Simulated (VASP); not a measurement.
# Si (R-3m) in VASP: single point with PBEsol

Aim: the single point of Si with PBEsol.

Program: VASP 6.6.1. These are calculated values, not measurements. Logs are shortened: lines on timing, memory, paths and dates and some standing lists are left out, and cuts for length are marked.

**1. The cell of the first run**

Symmetry: R-3m, No. 166, trigonal system. The conventional cell has a = 3.741 Å, b = 3.741 Å, c = 9.714 Å, α = 90.00°, β = 90.00°, γ = 120.00°. Within 3.0 Å of Si (site symmetry 3m) lie 4 Si at 2.31 to 2.43 Å.

**2. Single point, PBEsol**

Contents of INCAR:

```
PREC     = Accurate       # precision mode
ENCUT    = 520            # plane-wave cutoff, eV
EDIFF    = 1E-7           # SCF threshold, eV
ISMEAR   = 0              # smearing method
SIGMA    = 0.02           # smearing width, eV
LREAL    = False          # projectors in reciprocal space
LASPH    = True           # aspherical terms in the spheres
NELM     = 60             # most SCF steps
ALGO     = Normal         # electronic algorithm
ISIF     = 2              # what is computed and relaxed
LWAVE    = False          # write WAVECAR
LCHARG   = False          # write CHGCAR
GGA      = PS             # functional
NBANDS   = 11             # bands
ISYM     = 0
```

Contents of KPOINTS:

```
Automatic mesh
0
Gamma
  9 9 11
```

Contents of POSCAR:

```
Si
1.0
    3.7412330639      0.0000000000      0.0000000000
   -1.8706165319      3.2400028748      0.0000000000
    1.8706165319     -1.0800009583      3.2381161330
Si
2
Direct
    0.0000000000      0.0000000000      0.0000000000
    0.7500000000      0.2500000000      0.7500000000
```

Potentials or basis: VASP PAW PBE potentials, release 64 (Si).

The run is started by

```bash
$ cat potpaw_PBE.64/Si/POTCAR > POTCAR
$ mpirun -np 1 vasp_std > vasp.out
```

OUTCAR:

```text
PREC = Accurate
   ENCUT = 520
   EDIFF = 1E-7
   ISMEAR = 0
   LREAL = False
   LASPH = True
   NELM = 60
   ISIF = 2
   GGA = PS
   ISYM = 0

 ion  position               nearest neighbor table
   1  0.000  0.000  0.000-   2 2.31   2 2.31   2 2.31   2 2.43
   2  0.750  0.250  0.750-   1 2.31   1 2.31   1 2.31   1 2.43

IMPORTANT INFORMATION: All symmetrisations will be switched off!
NOSYMM: (Re-)initialisation of all symmetry stuff for point group C_1.

----------------------------------------------------------------------------------------

                                     Primitive cell

  volume of cell :      39.2512

  direct lattice vectors                    reciprocal lattice vectors
     3.741233064  0.000000000  0.000000000     0.267291554  0.154320851 -0.102940512
    -1.870616532  3.240002875  0.000000000     0.000000000  0.308641701  0.102940512
     1.870616532 -1.080000958  3.238116133     0.000000000  0.000000000  0.308821537

  length of vectors
     3.741233064  3.741233064  3.892429109     0.325355880  0.325355880  0.308821537

  position of ions in fractional coordinates (direct lattice)
     0.000000000  0.000000000  0.000000000
     0.750000000  0.250000000  0.750000000

  ion indices of the primitive-cell ions
   primitive index   ion index
                 1           1
                 2           2

----------------------------------------------------------------------------------------

 KPOINTS: Automatic mesh

Automatic generation of k-mesh.
 Grid dimensions read from file:
 generate k-points for:    9    9   11

 Generating k-lattice:

  Cartesian coordinates                     Fractional coordinates (reciprocal lattice)
     0.029699062  0.017146761 -0.011437835     0.111111111  0.000000000 -0.000000000
     0.000000000  0.034293522  0.011437835     0.000000000  0.111111111  0.000000000
     0.000000000  0.000000000  0.028074685     0.000000000  0.000000000  0.090909091

  Length of vectors
     0.036150653  0.036150653  0.028074685

  Shift w.r.t. Gamma in fractional coordinates (k-lattice)
     0.000000000  0.000000000  0.000000000

 -----------------------------------------------------------------------------
|                                                                             |
|           W    W    AA    RRRRR   N    N  II  N    N   GGGG   !!!           |
|           W    W   A  A   R    R  NN   N  II  NN   N  G    G  !!!           |
|           W    W  A    A  R    R  N N  N  II  N N  N  G       !!!           |
|           W WW W  AAAAAA  RRRRR   N  N N  II  N  N N  G  GGG   !            |
|           WW  WW  A    A  R   R   N   NN  II  N   NN  G    G                |
|           W    W  A    A  R    R  N    N  II  N    N   GGGG   !!!           |
|                                                                             |
|     Your reciprocal lattice and k-lattice belong to different lattice       |
|     classes:                                                                |
|                                                                             |
|        The reciprocal lattice is rhombohedral (trigonal),                   |
|        whereas your k-lattice is base-centered monoclinic.                  |
|                                                                             |
|     Results are often still useful ...                                      |
|                                                                             |
 -----------------------------------------------------------------------------

 WARNING: IBZKPT: internal override: KBLOWUP is changed to .FALSE.
      ... skipping the blow-up phase ...

 Subroutine IBZKPT returns following result:
 ===========================================

 Found    446 irreducible k-points:

 Following reciprocal coordinates:
            Coordinates               Weight
  0.000000  0.000000  0.000000      1.000000
  0.111111 -0.000000  0.000000      2.000000
  0.222222 -0.000000  0.000000      2.000000
  0.333333 -0.000000  0.000000      2.000000
  0.444444 -0.000000  0.000000      2.000000
  0.000000  0.111111  0.000000      2.000000
[... 16 lines left out ...]
 -0.111111  0.222222 -0.000000      2.000000
  0.000000  0.333333 -0.000000      2.000000
 [... further k-points ...]
   k-points           NKPTS =    446   k-points in BZ     NKDIM =    446   number of bands    NBANDS=     11
   number of dos      NEDOS =    301   number of ions     NIONS =      2
   total plane-waves  NPLWV =  23520
   dimension x,y,z NGX =    28 NGY =   28 NGZ =   30
   dimension x,y,z NGXF=    56 NGYF=   56 NGZF=   60
   ions per type =               2
   NGX,Y,Z   is equivalent  to a cutoff of  12.44, 12.44, 12.81 a.u.
   NGXF,Y,Z  is equivalent  to a cutoff of  24.88, 24.88, 25.63 a.u.
 SYSTEM =  unknown system
   PREC   = accura    normal or accurate (medium, high low for compatibility)
   ISTART =      0    job   : 0-new  1-cont  2-samecut
   ICHARG =      2    charge: 1-file 2-atom 10-const
   ISPIN  =      1    spin polarized calculation?
   LNONCOLLINEAR =      F non collinear calculations
   LSORBIT =      F    spin-orbit coupling
   LASPH  =      T    aspherical Exc in radial PAW
   ENCUT  =  520.0 eV  38.22 Ry    6.18 a.u.   6.96  6.96  7.24*2*pi/ulx,y,z
   NELM   =     60;   NELMIN=  2; NELMDL= -5     # of ELM steps
   EDIFF  = 0.1E-06   stopping-criterion for ELM
   LREAL  =      F    real-space projection
   EDIFFG = 0.1E-05   stopping-criterion for IOM
   NSW    =      0    number of steps for IOM
   IBRION =     -1    ionic relax: 0-MD 1-quasi-New 2-CG
   NFREE  =      0    steps in history (QN), initial steepest desc. (CG)
   ISIF   =      2    stress and relaxation
   ISYM   =      0    0-nonsym 1-usesym 2-fastsym
   POTIM  = 0.5000    time-step for ionic-motion
   TEBEG  =    0.0;   TEEND  =   0.0 temperature during run
   PSTRESS=    0.0 pullay stress
   NELECT =       8.0000    total number of electrons
   NUPDOWN=      -1.0000    fix difference up-down
   EMIN   =  10.00;   EMAX   =-10.00  energy-range for DOS
   EFERMI =   0.00;   METHOD = LEGACY
   ISMEAR =     0;   SIGMA  =   0.02  broadening in eV -4-tet -1-fermi 0-gaus
   EFERMI_NEDOS =   21; number of points for ismear=-14 and -15
   IALGO  =     38    algorithm
   IMIX   =      4    mixing-type and parameters
     AMIX     =   0.40;   BMIX     =  1.00
     AMIX_MAG =   1.60;   BMIX_MAG =  1.00
  volume/ion in A,a.u.               =      19.63       132.44
  Fermi-wavevector in a.u.,A,eV,Ry     =   0.963431  1.820621 12.628919  0.928199
  Thomas-Fermi vector in A             =   2.092976
   LORBIT       =      0    0 simple, 1 ext, 2 COOP (PROOUT), +10 PAW based schemes
   GGA     = PS    functional components
   LHFCALC =     F    Hartree Fock is set to
   AEXX    =    0.0000 exact exchange contribution
   IVDW    =     0    specifies the selected vdW correction
   LEPSILON=     F    determine dielectric tensor
   LRPA    =     F    only Hartree local field effects (RPA)
 non-spin polarized calculation
 Gauss-broadening in eV      SIGMA  =   0.02
  energy-cutoff  :      520.00
  volume of cell :       39.25
 maximum number of plane-waves:      1072
   NGX = 13   NGY = 13   NGZ = 15

 number of electron       8.0000000 magnetization

 Free energy of the ion-electron system (eV)
  ---------------------------------------------------
  ext. energy  EPLUGINS =         0.00000000
  ---------------------------------------------------
  free energy    TOTEN  =       -11.42793284 eV

  energy without entropy =      -11.42793284  energy(sigma->0) =      -11.42793284

 E-fermi :   6.2165     XC(G=0):  -9.6296

 val. band max:        6.0618727228   @ k =   0.0000   0.0000   0.0000
 cond. band min:       6.3357657044   @ k =  -0.4444   0.4444  -0.0000
 fundamental gap:      0.2738929816
 Fermi energy:         6.2165422864

 k-point     1 :       0.0000    0.0000    0.0000
  band No.  band energies     occupation
      1      -6.1460      2.00000
      2       5.8524      2.00000
      3       6.0618      2.00000
      4       6.0619      2.00000
      5       7.6890      0.00000
      6       8.8222      0.00000
      7       8.8222      0.00000
      8       9.8073      0.00000
      9      13.7232      0.00000
     10      13.7232      0.00000
     11      13.8472      0.00000

 k-point     2 :       0.1111   -0.0000    0.0000
  band No.  band energies     occupation
      1      -5.9753      2.00000
      2       4.7343      2.00000
      3       5.5997      2.00000
      4       5.7878      2.00000
      5       7.9853      0.00000
      6       8.8333      0.00000
      7       9.2167      0.00000
      8      10.8528      0.00000
      9      13.1406      0.00000
     10      13.3014      0.00000
     11      14.5970      0.00000

 k-point     3 :       0.2222   -0.0000    0.0000
  band No.  band energies     occupation
      1      -5.4719      2.00000
      2       2.6156      2.00000
      3       5.1687      2.00000
      4       5.3015      2.00000
      5       7.9216      0.00000
      6       9.0548      0.00000
      7       9.7706      0.00000
      8      12.3594      0.00000
      9      13.0539      0.00000
     10      13.1462      0.00000
     11      14.9525      0.00000

 k-point     4 :       0.3333   -0.0000    0.0000
  band No.  band energies     occupation
      1      -4.6781      2.00000
      2       0.6206      2.00000
      3       4.8606      2.00000
      4       4.9129      2.00000
      5       7.5608      0.00000
      6       9.1046      0.00000
      7       9.7593      0.00000
      8      13.2140      0.00000
      9      13.9183      0.00000
     10      14.2495      0.00000
     11      15.3269      0.00000
[... 239 lines left out ...]
 k-point    22 :      -0.2222    0.2222   -0.0000
  band No.  band energies     occupation
      1      -5.2706      2.00000
      2       2.9743      2.00000
      3       4.0779      2.00000
      4       4.4489      2.00000
      5       7.2186      0.00000
      6       9.4509      0.00000
      7      11.0881      0.00000
      8      11.4230      0.00000
      9      13.7002      0.00000
     10      14.6674      0.00000
     11      16.8312      0.00000

 k-point    23 :      -0.1111    0.2222   -0.0000
  band No.  band energies     occupation
      1      -5.5390      2.00000
      2       3.2826      2.00000
      3       4.6081      2.00000
      4       4.9386      2.00000
      5       8.1057      0.00000
      6       9.7402      0.00000
      7       9.9983      0.00000
      8      11.0003      0.00000
      9      13.0276      0.00000
     10      13.9737      0.00000
     11      15.8067      0.00000

 k-point    24 :       0.0000    0.3333   -0.0000
  band No.  band energies     occupation
      1      -4.6781      2.00000
      2       0.6206      2.00000
      3       4.8606      2.00000
      4       4.9129      2.00000
      5       7.5608      0.00000
      6       9.1046      0.00000
      7       9.7593      0.00000
      8      13.2140      0.00000
      9      13.9183      0.00000
     10      14.2495      0.00000
     11      15.3269      0.00000

 [... further k-points ...]
[... 5 lines left out ...]
  --------------------------------------------------------------------------------------
  -------------------------------------------------------------------------------------
  Total        1.6248794      1.6247238     -1.2957988     -0.0001350     -0.0000008      0.0000015
  in kB       66.3252855     66.3189352    -52.8926794     -0.0055090     -0.0000307      0.0000602
  external PRESSURE =      26.5838471 kB  Pullay stress =       0.0000000 kB

 VOLUME and BASIS-vectors are now :
 -----------------------------------------------------------------------------
  energy-cutoff  :      520.00
  volume of cell :       39.25
      direct lattice vectors                 reciprocal lattice vectors
     3.741233064  0.000000000  0.000000000     0.267291554  0.154320851 -0.102940512
    -1.870616532  3.240002875  0.000000000     0.000000000  0.308641701  0.102940512
     1.870616532 -1.080000958  3.238116133     0.000000000  0.000000000  0.308821537

 POSITION                                       TOTAL-FORCE (eV/Angst)
 -----------------------------------------------------------------------------------
      0.00000      0.00000      0.00000         0.000121     -0.000070      0.611366
      3.74123     -0.00000      2.42859        -0.000121      0.000070     -0.611366
 -----------------------------------------------------------------------------------
    total drift:                                0.000000     -0.000000      0.000000

  FREE ENERGIE OF THE ION-ELECTRON SYSTEM (eV)
  ---------------------------------------------------
  free  energy   TOTEN  =       -11.4279328395 eV

  energy  without entropy=      -11.4279328395  energy(sigma->0) =      -11.42793284
```

Run time: 86 s. Hardware: 1 thread of Intel Xeon 6975P-C (Granite Rapids), shared host; peak memory 0.26 GiB.

Results:

* Free energy: -11.4279 eV
* Pressure: 2.7 GPa
* Largest force: 0.611 eV/Å
* Band gap on the k mesh: 0.27 eV, indirect (least direct gap 1.63 eV)

Forces on the atoms (eV/Å):
```
Si   0.000  0.000  0.611
Si   0.000  0.000 -0.611
```

Stress tensor (GPa, compression positive):
```
 6.63  0.00  0.00
 0.00  6.63  0.00
 0.00  0.00 -5.29
```

Caveat: the PAW data sets were made with another functional, which shifts forces and pressure a little. A k mesh can miss the band edges.
